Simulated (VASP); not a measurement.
# SmAl3 (P6_3/mmc) in VASP: electric field gradients with PBEsol+U

Aim: the electric field gradients of SmAl3 with PBEsol+U.

All numbers are computed with VASP 6.6.1; they aren't measurements. Logs are shortened: lines on timing, memory, paths and dates and some standing lists are left out, and cuts for length are marked.

**1. The cell of the first run**

The structure is hexagonal, space group P6_3/mmc (No. 194). Conventional cell: a = 6.411 Å, b = 6.411 Å, c = 4.593 Å, α = 90.00°, β = 90.00°, γ = 120.00°. Within 4.1 Å of Sm (site symmetry -6m2) lie 12 Al at 3.13 to 3.22 Å. Within 3.7 Å of Al (site symmetry mm2) lie 8 Al at 2.73 to 3.69 Å and 4 Sm at 3.13 to 3.22 Å.

**2. Electric field gradients, PBEsol+U, collinear spin, antiferromagnetic start**

INCAR

```
PREC     = Accurate       # precision mode
ENCUT    = 520            # plane-wave cutoff, eV
EDIFF    = 1E-8           # SCF threshold, eV
ISMEAR   = -1             # smearing method
SIGMA    = 0.05           # smearing width, eV
LREAL    = False          # projectors in reciprocal space
LASPH    = True           # aspherical terms in the spheres
NELM     = 200            # most SCF steps
ALGO     = Normal         # electronic algorithm
ISIF     = 2              # what is computed and relaxed
LWAVE    = False          # write WAVECAR
LCHARG   = False          # write CHGCAR
ISPIN    = 2              # spin polarisation
MAGMOM   = 5 -5 0 0 0 0 0 0 # initial moments
LORBIT   = 11             # projections on sites
LMAXMIX  = 6              # l up to which the mixer works
LDAU     = True           # DFT+U
LDAUTYPE = 2            
LDAUL    = 3 -1           # shell
LDAUU    = 6 0            # U, eV
LDAUJ    = 0 0          
LDAUPRINT= 1            
GGA      = PS             # functional
LEFG     = True         
NBANDS   = 39             # bands
GGA_COMPAT= False
```

KPOINTS

```
regular mesh
0
Gamma
  6 6 7
```

POSCAR

```
SmAl3
1.0
    6.4112492985      0.0000000000      0.0000000000
   -3.2056246493      5.5523047625      0.0000000000
    0.0000000000      0.0000000000      4.5926560600
Sm Al
2 6
Direct
    0.6666666700      0.3333333300      0.2500000000
    0.3333333300      0.6666666700      0.7500000000
    0.8583193700      0.1416806300      0.7500000000
    0.1416806300      0.2833612600      0.2500000000
    0.7166387400      0.8583193700      0.2500000000
    0.1416806300      0.8583193700      0.2500000000
    0.8583193700      0.7166387400      0.7500000000
    0.2833612600      0.1416806300      0.7500000000
```

Potentials or basis: VASP PAW PBE potentials, release 64 (Sm, Al).

On the command line:

```console
cat potpaw_PBE.64/Sm/POTCAR potpaw_PBE.64/Al/POTCAR > POTCAR
mpirun -np 1 vasp_std > vasp.out
```

OUTCAR:

```text
PREC = Accurate
   ENCUT = 520
   EDIFF = 1E-8
   ISMEAR = -1
   LREAL = False
   LASPH = True
   NELM = 200
   ISIF = 2
   ISPIN = 2
   LORBIT = 11
   GGA = PS

 ion  position               nearest neighbor table
   1  0.667  0.333  0.250-   3 3.13   3 3.13   8 3.13   8 3.13   7 3.13   7 3.13   4 3.22   5 3.22
                             6 3.22   6 3.22   4 3.22   5 3.22
   2  0.333  0.667  0.750-   6 3.13   6 3.13   5 3.13   5 3.13   4 3.13   4 3.13   7 3.22   8 3.22
                             3 3.22   3 3.22   7 3.22   8 3.22
   3  0.858  0.142  0.750-   8 2.73   7 2.73   4 2.78   4 2.78   5 2.78   5 2.78   1 3.13   1 3.13
                             2 3.22   2 3.22
   4  0.142  0.283  0.250-   5 2.73   6 2.73   3 2.78   3 2.78   8 2.78   8 2.78   2 3.13   2 3.13
                             1 3.22   1 3.22
   5  0.717  0.858  0.250-   4 2.73   6 2.73   3 2.78   3 2.78   7 2.78   7 2.78   2 3.13   2 3.13
                             1 3.22   1 3.22
   6  0.142  0.858  0.250-   5 2.73   4 2.73   7 2.78   7 2.78   8 2.78   8 2.78   2 3.13   2 3.13
                             1 3.22   1 3.22
   7  0.858  0.717  0.750-   8 2.73   3 2.73   6 2.78   6 2.78   5 2.78   5 2.78   1 3.13   1 3.13
                             2 3.22   2 3.22
   8  0.283  0.142  0.750-   7 2.73   3 2.73   6 2.78   6 2.78   4 2.78   4 2.78   1 3.13   1 3.13
                             2 3.22   2 3.22

  LATTYP: Found a hexagonal cell.
 ALAT       =     6.4112492985
 C/A-ratio  =     0.7163433905

  Lattice vectors:

 A1 = (   6.4112492985,   0.0000000000,   0.0000000000)
 A2 = (  -3.2056246493,   5.5523047625,   0.0000000000)
 A3 = (   0.0000000000,   0.0000000000,   4.5926560600)

Analysis of symmetry for initial positions (statically):
=====================================================================
 Subroutine PRICEL returns:
 Original cell was already a primitive cell.

 Routine SETGRP: Setting up the symmetry group for a
 hexagonal supercell.

 Subroutine GETGRP returns: Found 24 space group operations
 (whereof 12 operations were pure point group operations)
 out of a pool of 24 trial point group operations.

The static configuration has the point symmetry D_3d.
 The point group associated with its full space group is D_6h.

Analysis of symmetry for dynamics (positions and initial velocities):
=====================================================================
 Subroutine PRICEL returns:
 Original cell was already a primitive cell.

 Routine SETGRP: Setting up the symmetry group for a
 hexagonal supercell.

 Subroutine GETGRP returns: Found 24 space group operations
 (whereof 12 operations were pure point group operations)
 out of a pool of 24 trial point group operations.

The dynamic configuration has the point symmetry D_3d.
 The point group associated with its full space group is D_6h.

Analysis of structural, dynamic, and magnetic symmetry:
=====================================================================
 Subroutine PRICEL returns:
 Original cell was already a primitive cell.

 Routine SETGRP: Setting up the symmetry group for a
 hexagonal supercell.

 Subroutine GETGRP returns: Found 24 space group operations
 (whereof 12 operations were pure point group operations)
 out of a pool of 24 trial point group operations.

The overall configuration has the point symmetry D_3d.
 The point group associated with its full space group is D_6h.

 Subroutine INISYM returns: Found 24 space group operations
 (whereof 12 operations are pure point group operations),
 and found     1 'primitive' translations
[... 231 lines left out ...]
  o =  0.9866  v =  0.0000  0.0000  0.0000  0.0000  0.0000  0.0000  0.0000  0.0000  0.0000 -0.0000 -0.0000  0.0000  0.0000  1.0000      0.0000  0.0000  0.0000  0.0000  0.0000  0.0000  0.0000  0.0000  0.0000  0.0000  0.0000  0.0000  0.0000  0.0000

 number of electron      49.9999997 magnetization      -0.0000000

 Free energy of the ion-electron system (eV)
  ---------------------------------------------------
  ext. energy  EPLUGINS =         0.00000000
  ---------------------------------------------------
  free energy    TOTEN  =       -43.99779370 eV

  energy without entropy =      -43.96012684  energy(sigma->0) =      -43.97896027

 E-fermi :   5.6086     XC(G=0): -10.2658

 val. band max:        5.5895059953   @ k =   0.3333   0.3333   0.2857
 cond. band min:       5.6135886961   @ k =   0.1667   0.0000   0.1429
 fundamental gap:      0.0240827009
 Fermi energy:         5.6086293381

 spin component 1

 k-point     1 :       0.0000    0.0000    0.0000
  band No.  band energies     occupation
      1     -35.1694      1.00000
      2     -32.8306      1.00000
      3     -14.5732      1.00000
      4     -14.5732      1.00000
      5     -14.4886      1.00000
      6     -12.8950      1.00000
[... 1913 lines left out ...]
     36       9.5060      0.00000
     37       9.5742      0.00000

 [... further k-points ...]

 [bands above 37 left out]

------------------------ aborting loop because EDIFF is reached ----------------------------------------

  FORCE on cell =-STRESS in cart. coord.  units (eV):
  Direction    XX          YY          ZZ          XY          YZ          ZX
  --------------------------------------------------------------------------------------
  -------------------------------------------------------------------------------------
  Total       -0.7738661     -0.7738661     -0.1692361      0.0000000      0.0000000      0.0000000
  in kB       -7.5839687     -7.5839687     -1.6585314      0.0000000      0.0000000      0.0000000
  external PRESSURE =      -5.6088230 kB  Pullay stress =       0.0000000 kB

 VOLUME and BASIS-vectors are now :
 -----------------------------------------------------------------------------
  energy-cutoff  :      520.00
  volume of cell :      163.49
      direct lattice vectors                 reciprocal lattice vectors
     6.411249298  0.000000000  0.000000000     0.155975841  0.090052694  0.000000000
    -3.205624649  5.552304763  0.000000000     0.000000000  0.180105387  0.000000000
     0.000000000  0.000000000  4.592656060     0.000000000  0.000000000  0.217738926

 POSITION                                       TOTAL-FORCE (eV/Angst)
 -----------------------------------------------------------------------------------
      3.20562      1.85077      1.14816        -0.000000      0.000000      0.000000
     -0.00000      3.70154      3.44449         0.000000      0.000000      0.000000
      5.04872      0.78665      3.44449        -0.198812      0.114784      0.000000
     -0.00000      1.57331      1.14816        -0.000000      0.229569      0.000000
      1.84310      4.76565      1.14816        -0.198812     -0.114784      0.000000
     -1.84310      4.76565      1.14816         0.198812     -0.114784      0.000000
      3.20562      3.97900      3.44449         0.000000     -0.229569      0.000000
      1.36252      0.78665      3.44449         0.198812      0.114784      0.000000
 -----------------------------------------------------------------------------------
    total drift:                               -0.000015      0.000009      0.000000

  FREE ENERGIE OF THE ION-ELECTRON SYSTEM (eV)
  ---------------------------------------------------
  free  energy   TOTEN  =       -43.9977937032 eV

  energy  without entropy=      -43.9601268396  energy(sigma->0) =      -43.97896027

 Electric field gradients (V/A^2)
---------------------------------------------------------------------
 ion       V_xx      V_yy      V_zz      V_xy      V_xz      V_yz
---------------------------------------------------------------------
   1      -9.180    -9.175    18.355     0.004     0.000    -0.000
   2      -9.180    -9.175    18.355     0.004    -0.000     0.000
   3      -0.539    -0.737     1.275    -0.171    -0.000     0.000
   4      -0.835    -0.440     1.275    -0.000     0.000    -0.000
   5      -0.539    -0.737     1.275     0.171     0.000    -0.000
   6      -0.539    -0.737     1.275    -0.171     0.000    -0.000
   7      -0.835    -0.440     1.275    -0.000    -0.000     0.000
   8      -0.539    -0.737     1.275     0.171    -0.000     0.000
---------------------------------------------------------------------

 Electric field gradients after diagonalization (V/A^2)
 (convention: |V_zz| > |V_xx| > |V_yy|)
----------------------------------------------------------------------
 ion       V_xx      V_yy      V_zz     asymmetry (V_yy - V_xx)/ V_zz
----------------------------------------------------------------------
   1      -9.182    -9.173    18.355       0.000
   2      -9.182    -9.173    18.355       0.000
   3      -0.835    -0.440     1.275       0.310
   4      -0.835    -0.440     1.275       0.310
   5      -0.835    -0.440     1.275       0.310
   6      -0.835    -0.440     1.275       0.310
   7      -0.835    -0.440     1.275       0.310
   8      -0.835    -0.440     1.275       0.310
----------------------------------------------------------------------

           NMR quadrupolar parameters

 Cq : quadrupolar parameter    Cq=e*Q*V_zz/h
 eta: asymmetry parameters     (V_yy - V_xx)/ V_zz
 Q  : nuclear electric quadrupole moment in mb (millibarn)
----------------------------------------------------------------------
 ion       Cq(MHz)       eta       Q (mb)
----------------------------------------------------------------------
   1       0.044       0.000       1.000
   2       0.044       0.000       1.000
   3       0.003       0.310       1.000
   4       0.003       0.310       1.000
   5       0.003       0.310       1.000
   6       0.003       0.310       1.000
   7       0.003       0.310       1.000
   8       0.003       0.310       1.000
----------------------------------------------------------------------

 total charge

# of ion       s       p       d       f       tot
--------------------------------------------------
    1        2.023   5.602   0.717   5.088  13.431
    2        2.023   5.602   0.717   5.088  13.431
    3        0.433   0.371   0.000   0.000   0.804
    4        0.433   0.371   0.000   0.000   0.804
    5        0.433   0.371   0.000   0.000   0.804
    6        0.433   0.371   0.000   0.000   0.804
    7        0.433   0.371   0.000   0.000   0.804
    8        0.433   0.371   0.000   0.000   0.804
--------------------------------------------------
tot          6.643  13.429   1.435  10.177  31.684

 magnetization (x)

# of ion       s       p       d       f       tot
--------------------------------------------------
    1       -0.011  -0.075   0.123   5.061   5.098
    2        0.011   0.075  -0.123  -5.061  -5.098
    3        0.000   0.004   0.000   0.000   0.004
    4       -0.000  -0.004   0.000   0.000  -0.004
    5       -0.000  -0.004   0.000   0.000  -0.004
    6       -0.000  -0.004   0.000   0.000  -0.004
    7        0.000   0.004   0.000   0.000   0.004
    8        0.000   0.004   0.000   0.000   0.004
--------------------------------------------------
tot          0.000   0.000   0.000   0.000   0.000
```

It took 50 min on 1 thread of Intel Xeon 8259CL, shared host; peak memory 0.54 GiB.

Results:

| Item | Value |
| --- | --- |
| Free energy | -43.9978 eV |
| Pressure | -0.6 GPa |
| Largest force | 0.230 eV/Å |
| Band gap on the k mesh | zero (filled and empty bands overlap) |
| Net moment | 0.00 μB per cell |
| Site moments | Sm +5.10, -5.10; Al +0.00, -0.00 (each value once) μB |
| Largest electric field gradient by atom | Sm +18.4; Al +1.3 V/Å² |
| Valence electrons inside the program's atomic spheres | Sm 13.43; Al 0.80 |

Forces in eV/Å, atoms in the order of the input:
```
Sm   0.000  0.000  0.000
Sm   0.000  0.000  0.000
Al  -0.199  0.115  0.000
Al   0.000  0.230  0.000
Al  -0.199 -0.115  0.000
Al   0.199 -0.115  0.000
Al   0.000 -0.230  0.000
Al   0.199  0.115  0.000
```

Stress tensor (GPa, compression positive):
```
-0.76  0.00  0.00
 0.00 -0.76  0.00
 0.00  0.00 -0.17
```

Levels at points of the mesh, in eV from the Fermi level:
Spin up:
| k point | band 21 | band 22 | band 23 | band 24 | band 25 | band 26 | band 27 | band 28 | band 29 | band 30 |
| --- | --- | --- | --- | --- | --- | --- | --- | --- | --- | --- |
| (0.00, 0.00, 0.00) | -2.48 | -1.22 | -0.23 | -0.23 | 0.23 | 0.38 | 0.38 | 0.82 | 0.82 | 1.11 |
| (0.50, 0.00, 0.00) | -1.38 | -1.25 | -1.03 | -1.00 | -0.67 | -0.47 | 0.14 | 1.13 | 1.44 | 2.03 |
Spin down:
| k point | band 23 | band 24 | band 25 | band 26 | band 27 | band 28 |
| --- | --- | --- | --- | --- | --- | --- |
| (0.00, 0.00, 0.00) | -0.23 | -0.23 | 0.23 | 0.38 | 0.38 | 0.82 |
| (0.50, 0.00, 0.00) | -1.03 | -1.00 | -0.67 | -0.47 | 0.14 | 1.13 |

Electric field gradients, principal values (V/Å²):
```
atom   least  middle  greatest (by size)
1 Sm  -9.173  -9.182              18.355
2 Sm  -9.173  -9.182              18.355
3 Al  -0.440  -0.835               1.275
4 Al  -0.440  -0.835               1.275
5 Al  -0.440  -0.835               1.275
6 Al  -0.440  -0.835               1.275
7 Al  -0.440  -0.835               1.275
8 Al  -0.440  -0.835               1.275
```

Eigenvalues of the final occupation matrices:
| site | spin | trace | eigenvalues |
| --- | --- | --- | --- |
| site 1 f | 1 | 5.08 | 0.01 0.14 0.99 0.99 0.99 0.99 0.99 |
| site 1 f | 2 | 0.01 | 0.00 0.00 0.00 0.00 0.00 0.00 0.00 |
| site 2 f | 1 | 0.01 | 0.00 0.00 0.00 0.00 0.00 0.00 0.00 |
| site 2 f | 2 | 5.08 | 0.01 0.14 0.99 0.99 0.99 0.99 0.99 |

Caveat: the magnetic or orbital state may not be the lowest; the antiferromagnetic order is the one typed at the start, and another may lie lower; without QUAD_EFG the Cq values of the log hold for a quadrupole moment of 1 mb, not for the nuclei; the PAW data sets were made with another functional, which shifts forces and pressure a little; spin-orbit coupling is left out, which moves the levels of the heavy elements.

The gap in the log of VASP goes by the Fermi energy; the results here count the filled bands.